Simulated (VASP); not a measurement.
# YSb (Fm-3m) in VASP: notebook

The runs below take YSb through single point, with PBEsol.

All numbers are computed with VASP 6.6.1; they aren't measurements. Logs are shortened: lines on timing, memory, paths and dates and some standing lists are left out, and cuts for length are marked.

### 1 The cell of the first run

It takes space group Fm-3m (No. 225, cubic). The conventional cell has a = 5.976 Å, b = 5.976 Å, c = 5.976 Å, α = 90.00°, β = 90.00°, γ = 90.00°. Within 3.9 Å of Y (site symmetry m-3m) lie 6 Sb at 2.99 Å. Sb (site symmetry m-3m) has 6 Y at 2.99 Å within 3.9 Å.

### 2 Single point, PBEsol

The input, INCAR:

```
SYSTEM = YSb
PREC     = Accurate       ! precision mode
ENCUT    = 500            ! plane-wave cutoff, eV
EDIFF    = 1E-6           ! SCF threshold, eV
ISMEAR   = -1             ! smearing method
SIGMA    = 0.1            ! smearing width, eV
LREAL    = .FALSE.        ! projectors in reciprocal space
LASPH    = .TRUE.         ! aspherical terms in the spheres
NELM     = 120            ! most SCF steps
ALGO     = Normal         ! electronic algorithm
ISIF     = 2              ! what is computed and relaxed
LWAVE    = .FALSE.        ! write WAVECAR
LCHARG   = .FALSE.        ! write CHGCAR
GGA      = PS             ! functional
NBANDS   = 15             ! bands
GGA_COMPAT= .FALSE.
```

The input, KPOINTS:

```
Automatic mesh
0
G
  8 8 8
  0 0 0
```

The input, POSCAR:

```
YSb
1.0
    0.0000000000      2.9881896454      2.9881896454
    2.9881896454      0.0000000000      2.9881896454
    2.9881896454      2.9881896454      0.0000000000
Y Sb
1 1
Direct
    0.5000000000      0.5000000000      0.5000000000
    0.0000000000      0.0000000000      0.0000000000
```

Potentials or basis: VASP PAW PBE potentials, release 64 (Y_sv, Sb).

Launch:

```
cat potpaw_PBE.64/Y_sv/POTCAR potpaw_PBE.64/Sb/POTCAR > POTCAR
mpirun -np 1 vasp_std > vasp.out
```

OUTCAR:

```text
SYSTEM = YSb
   PREC = Accurate
   ENCUT = 500
   EDIFF = 1E-6
   ISMEAR = -1
   LREAL = .FALSE.
   LASPH = .TRUE.
   NELM = 120
   ISIF = 2
   GGA = PS

 ion  position               nearest neighbor table
   1  0.500  0.500  0.500-   2 2.99   2 2.99   2 2.99   2 2.99   2 2.99   2 2.99
   2  0.000  0.000  0.000-   1 2.99   1 2.99   1 2.99   1 2.99   1 2.99   1 2.99

  LATTYP: Found a face centered cubic cell.
 ALAT       =     5.9763792908

  Lattice vectors:

 A1 = (   0.0000000000,   2.9881896454,   2.9881896454)
 A2 = (   2.9881896454,   0.0000000000,   2.9881896454)
 A3 = (   2.9881896454,   2.9881896454,   0.0000000000)

Analysis of symmetry for initial positions (statically):
=====================================================================
 Subroutine PRICEL returns:
 Original cell was already a primitive cell.

 Routine SETGRP: Setting up the symmetry group for a
 face centered cubic supercell.

 Subroutine GETGRP returns: Found 48 space group operations
 (whereof 48 operations were pure point group operations)
 out of a pool of 48 trial point group operations.

The static configuration has the point symmetry O_h .

Analysis of symmetry for dynamics (positions and initial velocities):
=====================================================================
 Subroutine PRICEL returns:
 Original cell was already a primitive cell.

 Routine SETGRP: Setting up the symmetry group for a
 face centered cubic supercell.

 Subroutine GETGRP returns: Found 48 space group operations
 (whereof 48 operations were pure point group operations)
 out of a pool of 48 trial point group operations.

The dynamic configuration has the point symmetry O_h .

 Subroutine INISYM returns: Found 48 space group operations
 (whereof 48 operations are pure point group operations),
 and found     1 'primitive' translations

----------------------------------------------------------------------------------------

                                     Primitive cell

  volume of cell :      53.3647

  direct lattice vectors                    reciprocal lattice vectors
     0.000000000  2.988189645  2.988189645    -0.167325391  0.167325391  0.167325391
     2.988189645  0.000000000  2.988189645     0.167325391 -0.167325391  0.167325391
     2.988189645  2.988189645  0.000000000     0.167325391  0.167325391 -0.167325391

  length of vectors
     4.225938323  4.225938323  4.225938323     0.289816078  0.289816078  0.289816078

  position of ions in fractional coordinates (direct lattice)
     0.500000000  0.500000000  0.500000000
     0.000000000  0.000000000  0.000000000

  ion indices of the primitive-cell ions
   primitive index   ion index
                 1           1
                 2           2

----------------------------------------------------------------------------------------

 KPOINTS: Automatic mesh

Automatic generation of k-mesh.
 Grid dimensions read from file:
 generate k-points for:    8    8    8

 Generating k-lattice:

  Cartesian coordinates                     Fractional coordinates (reciprocal lattice)
    -0.020915674  0.020915674  0.020915674     0.125000000  0.000000000  0.000000000
     0.020915674 -0.020915674  0.020915674     0.000000000  0.125000000  0.000000000
     0.020915674  0.020915674 -0.020915674     0.000000000  0.000000000  0.125000000

  Length of vectors
     0.036227010  0.036227010  0.036227010

  Shift w.r.t. Gamma in fractional coordinates (k-lattice)
     0.000000000  0.000000000  0.000000000

 Subroutine IBZKPT returns following result:
 ===========================================

 Found     29 irreducible k-points:

 Following reciprocal coordinates:
            Coordinates               Weight
  0.000000  0.000000  0.000000      1.000000
  0.125000  0.000000  0.000000      8.000000
  0.250000  0.000000  0.000000      8.000000
  0.375000  0.000000  0.000000      8.000000
  0.500000  0.000000  0.000000      4.000000
  0.125000  0.125000  0.000000      6.000000
[... 16 lines left out ...]
  0.500000  0.250000  0.125000     48.000000
 -0.375000  0.250000  0.125000     24.000000
 [... further k-points ...]
   k-points           NKPTS =     29   k-points in BZ     NKDIM =     29   number of bands    NBANDS=     15
   number of dos      NEDOS =    301   number of ions     NIONS =      2
   total plane-waves  NPLWV =  32768
   dimension x,y,z NGX =    32 NGY =   32 NGZ =   32
   dimension x,y,z NGXF=    64 NGYF=   64 NGZF=   64
   ions per type =               1   1
   NGX,Y,Z   is equivalent  to a cutoff of  12.59, 12.59, 12.59 a.u.
   NGXF,Y,Z  is equivalent  to a cutoff of  25.18, 25.18, 25.18 a.u.
 SYSTEM =  YSb
   PREC   = accura    normal or accurate (medium, high low for compatibility)
   ISTART =      0    job   : 0-new  1-cont  2-samecut
   ICHARG =      2    charge: 1-file 2-atom 10-const
   ISPIN  =      1    spin polarized calculation?
   LNONCOLLINEAR =      F non collinear calculations
   LSORBIT =      F    spin-orbit coupling
   LASPH  =      T    aspherical Exc in radial PAW
   ENCUT  =  500.0 eV  36.75 Ry    6.06 a.u.   7.70  7.70  7.70*2*pi/ulx,y,z
   NELM   =    120;   NELMIN=  2; NELMDL= -5     # of ELM steps
   EDIFF  = 0.1E-05   stopping-criterion for ELM
   LREAL  =      F    real-space projection
   EDIFFG = 0.1E-04   stopping-criterion for IOM
   NSW    =      0    number of steps for IOM
   IBRION =     -1    ionic relax: 0-MD 1-quasi-New 2-CG
   NFREE  =      0    steps in history (QN), initial steepest desc. (CG)
   ISIF   =      2    stress and relaxation
   ISYM   =      2    0-nonsym 1-usesym 2-fastsym
   POTIM  = 0.5000    time-step for ionic-motion
   TEBEG  =    0.0;   TEEND  =   0.0 temperature during run
   PSTRESS=    0.0 pullay stress
   NELECT =      16.0000    total number of electrons
   NUPDOWN=      -1.0000    fix difference up-down
   EMIN   =  10.00;   EMAX   =-10.00  energy-range for DOS
   EFERMI =   0.00;   METHOD = LEGACY
   ISMEAR =    -1;   SIGMA  =   0.10  broadening in eV -4-tet -1-fermi 0-gaus
   EFERMI_NEDOS =   21; number of points for ismear=-14 and -15
   IALGO  =     38    algorithm
   IMIX   =      4    mixing-type and parameters
     AMIX     =   0.40;   BMIX     =  1.00
     AMIX_MAG =   1.60;   BMIX_MAG =  1.00
  volume/ion in A,a.u.               =      26.68       180.06
  Fermi-wavevector in a.u.,A,eV,Ry     =   1.095713  2.070597 16.334967  1.200586
  Thomas-Fermi vector in A             =   2.232041
   LORBIT       =      0    0 simple, 1 ext, 2 COOP (PROOUT), +10 PAW based schemes
   GGA     = PS    functional components
   LHFCALC =     F    Hartree Fock is set to
   AEXX    =    0.0000 exact exchange contribution
   IVDW    =     0    specifies the selected vdW correction
   LEPSILON=     F    determine dielectric tensor
   LRPA    =     F    only Hartree local field effects (RPA)
 non-spin polarized calculation
  energy-cutoff  :      500.00
  volume of cell :       53.36
 maximum number of plane-waves:      1366
   NGX = 15   NGY = 15   NGZ = 15

 number of electron      16.0000000 magnetization

 Free energy of the ion-electron system (eV)
  ---------------------------------------------------
  ext. energy  EPLUGINS =         0.00000000
  ---------------------------------------------------
  free energy    TOTEN  =       -13.72146646 eV

  energy without entropy =      -13.70906337  energy(sigma->0) =      -13.71526491

 E-fermi :   5.8325     XC(G=0): -10.2453

 val. band max:        5.7304702063   @ k =   0.1250   0.0000   0.0000
 cond. band min:       5.8440744839   @ k =   0.2500   0.2500   0.0000
 fundamental gap:      0.1136042776
 Fermi energy:         5.8325257842

 k-point     1 :       0.0000    0.0000    0.0000
  band No.  band energies     occupation
      1     -36.5474      2.00000
      2     -16.5711      2.00000
      3     -16.5711      2.00000
      4     -16.5711      2.00000
      5      -4.4153      2.00000
      6       6.8060      0.00012
      7       6.8060      0.00012
      8       6.8060      0.00012
      9       6.9015      0.00005
     10       6.9015      0.00005
     11       6.9015      0.00005
     12       7.6819      0.00000
     13       7.6819      0.00000
     14      10.6686      0.00000
     15      12.3423      0.00000

 k-point     2 :       0.1250    0.0000    0.0000
  band No.  band energies     occupation
      1     -36.5460      2.00000
      2     -16.5964      2.00000
      3     -16.5719      2.00000
      4     -16.5719      2.00000
      5      -4.2195      2.00000
      6       5.2249      1.99542
      7       5.7305      1.47016
      8       5.7305      1.47016
      9       7.2056      0.00000
     10       7.2056      0.00000
     11       7.5423      0.00000
     12       8.9346      0.00000
     13       8.9346      0.00000
     14      11.6563      0.00000
     15      12.9021      0.00000

 k-point     3 :       0.2500    0.0000    0.0000
  band No.  band energies     occupation
      1     -36.5428      2.00000
      2     -16.6565      2.00000
      3     -16.5737      2.00000
      4     -16.5737      2.00000
      5      -3.6822      2.00000
      6       3.4112      2.00000
      7       4.7293      1.99997
      8       4.7293      1.99997
      9       7.7610      0.00000
     10       7.7610      0.00000
     11       7.8135      0.00000
     12      10.7308      0.00000
     13      10.7308      0.00000
     14      12.3636      0.00000
     15      14.1102      0.00000

 k-point     4 :       0.3750    0.0000    0.0000
  band No.  band energies     occupation
      1     -36.5395      2.00000
      2     -16.7152      2.00000
      3     -16.5755      2.00000
      4     -16.5755      2.00000
      5      -2.9861      2.00000
      6       1.9333      2.00000
      7       4.1041      2.00000
      8       4.1041      2.00000
      9       8.3528      0.00000
     10       8.5263      0.00000
     11       8.5263      0.00000
     12      10.8331      0.00000
     13      12.2735      0.00000
     14      12.2735      0.00000
     15      13.7810      0.00000
[... 307 lines left out ...]
 k-point    22 :       0.3750    0.2500    0.1250
  band No.  band energies     occupation
      1     -36.5402      2.00000
      2     -16.6639      2.00000
      3     -16.6070      2.00000
      4     -16.5807      2.00000
      5      -3.3778      2.00000
      6       2.8540      2.00000
      7       4.4392      2.00000
      8       4.5538      1.99999
      9       7.0408      0.00001
     10       8.5601      0.00000
     11       9.2814      0.00000
     12       9.3568      0.00000
     13      11.2700      0.00000
     14      12.7599      0.00000
     15      14.1724      0.00000

 k-point    23 :       0.5000    0.2500    0.1250
  band No.  band energies     occupation
      1     -36.5375      2.00000
      2     -16.6959      2.00000
      3     -16.6191      2.00000
      4     -16.5870      2.00000
      5      -2.9174      2.00000
      6       2.2243      2.00000
      7       3.7845      2.00000
      8       4.1761      2.00000
      9       7.6371      0.00000
     10       9.0553      0.00000
     11       9.1913      0.00000
     12      10.1282      0.00000
     13      11.0416      0.00000
     14      12.8724      0.00000
     15      13.9427      0.00000

 k-point    24 :      -0.3750    0.2500    0.1250
  band No.  band energies     occupation
      1     -36.5363      2.00000
      2     -16.7104      2.00000
      3     -16.6204      2.00000
      4     -16.5921      2.00000
      5      -2.6963      2.00000
      6       1.9427      2.00000
      7       3.5593      2.00000
      8       4.0377      2.00000
      9       8.3511      0.00000
     10       8.4101      0.00000
     11       9.3320      0.00000
     12      10.8081      0.00000
     13      11.0111      0.00000
     14      11.9736      0.00000
     15      14.8003      0.00000

 [... further k-points ...]

------------------------ aborting loop because EDIFF is reached ----------------------------------------

  FORCE on cell =-STRESS in cart. coord.  units (eV):
  Direction    XX          YY          ZZ          XY          YZ          ZX
  --------------------------------------------------------------------------------------
  -------------------------------------------------------------------------------------
  Total        1.7695778      1.7695778      1.7695778      0.0000000      0.0000000     -0.0000000
  in kB       53.1282838     53.1282838     53.1282838      0.0000000      0.0000000     -0.0000000
  external PRESSURE =      53.1282838 kB  Pullay stress =       0.0000000 kB

 VOLUME and BASIS-vectors are now :
 -----------------------------------------------------------------------------
  energy-cutoff  :      500.00
  volume of cell :       53.36
      direct lattice vectors                 reciprocal lattice vectors
     0.000000000  2.988189645  2.988189645    -0.167325391  0.167325391  0.167325391
     2.988189645  0.000000000  2.988189645     0.167325391 -0.167325391  0.167325391
     2.988189645  2.988189645  0.000000000     0.167325391  0.167325391 -0.167325391

 POSITION                                       TOTAL-FORCE (eV/Angst)
 -----------------------------------------------------------------------------------
      2.98819      2.98819      2.98819         0.000000      0.000000     -0.000000
      0.00000      0.00000      0.00000        -0.000000     -0.000000      0.000000
 -----------------------------------------------------------------------------------
    total drift:                               -0.000000     -0.000000      0.000000

  FREE ENERGIE OF THE ION-ELECTRON SYSTEM (eV)
  ---------------------------------------------------
  free  energy   TOTEN  =       -13.7214664554 eV

  energy  without entropy=      -13.7090633684  energy(sigma->0) =      -13.71526491
```

It took 28 s on 1 thread of Intel Xeon 8259CL, shared host; peak memory 0.2 GiB.

What came out:

```yaml
Free_energy: -13.7215 eV
Pressure: 5.3 GPa
Band_gap_on_the_k_mesh: zero (bands 8 and 9 overlap by 1.61 eV)
```

Caveat: the cell stands under pressure; the PAW data sets were made with another functional, which shifts forces and pressure a little; spin-orbit coupling is left out, which moves the levels of the heavy elements.

### 3 Single point, PBEsol

This run uses another cell than the first one, of 27.42 Å³/atom.

The input, INCAR:

```
SYSTEM = YSb
PREC = Accurate
ENCUT = 500
EDIFF = 1E-6
ISMEAR = -1
SIGMA = 0.1
LREAL = .FALSE.
LASPH = .TRUE.
NELM = 120
ALGO = Normal
ISIF = 2
LWAVE = .FALSE.
LCHARG = .FALSE.
GGA = PS
NBANDS = 15
GGA_COMPAT = .FALSE.
```

The input, KPOINTS:

```
regular mesh
0
G
  8 8 8
  0 0 0
```

The input, POSCAR:

```
YSb
1.0
    0.0000000000      3.0156057607      3.0156057607
    3.0156057607      0.0000000000      3.0156057607
    3.0156057607      3.0156057607      0.0000000000
Y Sb
1 1
Direct
    0.5000000000      0.5000000000      0.5000000000
    0.0000000000      0.0000000000      0.0000000000
```

Potentials or basis: VASP PAW PBE potentials, release 64 (Y_sv, Sb).

Launch:

```
cat potpaw_PBE.64/Y_sv/POTCAR potpaw_PBE.64/Sb/POTCAR > POTCAR
mpirun -np 1 vasp_std > vasp.out
```

Run time: 36 s. Hardware: 1 thread of Intel Xeon 8259CL, shared host; peak memory 0.2 GiB.

The run converged. Its results:

```yaml
Free_energy: -13.7602 eV
Pressure: 3.1 GPa
Band_gap_on_the_k_mesh: zero (bands 8 and 9 overlap by 1.54 eV)
```

Levels at points of the mesh, in eV from the Fermi level:
| k point | band 5 | band 6 | band 7 | band 8 | band 9 | band 10 | band 11 | band 12 |
| --- | --- | --- | --- | --- | --- | --- | --- | --- |
| (0.00, 0.00, 0.00) | -10.14 | 0.91 | 0.91 | 0.91 | 1.07 | 1.07 | 1.07 | 1.81 |
| (0.50, 0.00, 0.00) | -8.43 | -4.45 | -1.90 | -1.90 | 3.08 | 3.08 | 3.39 | 3.50 |
| (0.50, 0.50, 0.00) | -8.85 | -2.99 | -0.67 | -0.67 | -0.63 | 2.74 | 3.25 | 3.84 |

Caveat: the cell stands under pressure; the PAW data sets were made with another functional, which shifts forces and pressure a little; spin-orbit coupling is left out, which moves the levels of the heavy elements.

The gap in the log of VASP goes by the Fermi energy; the results here count the filled bands.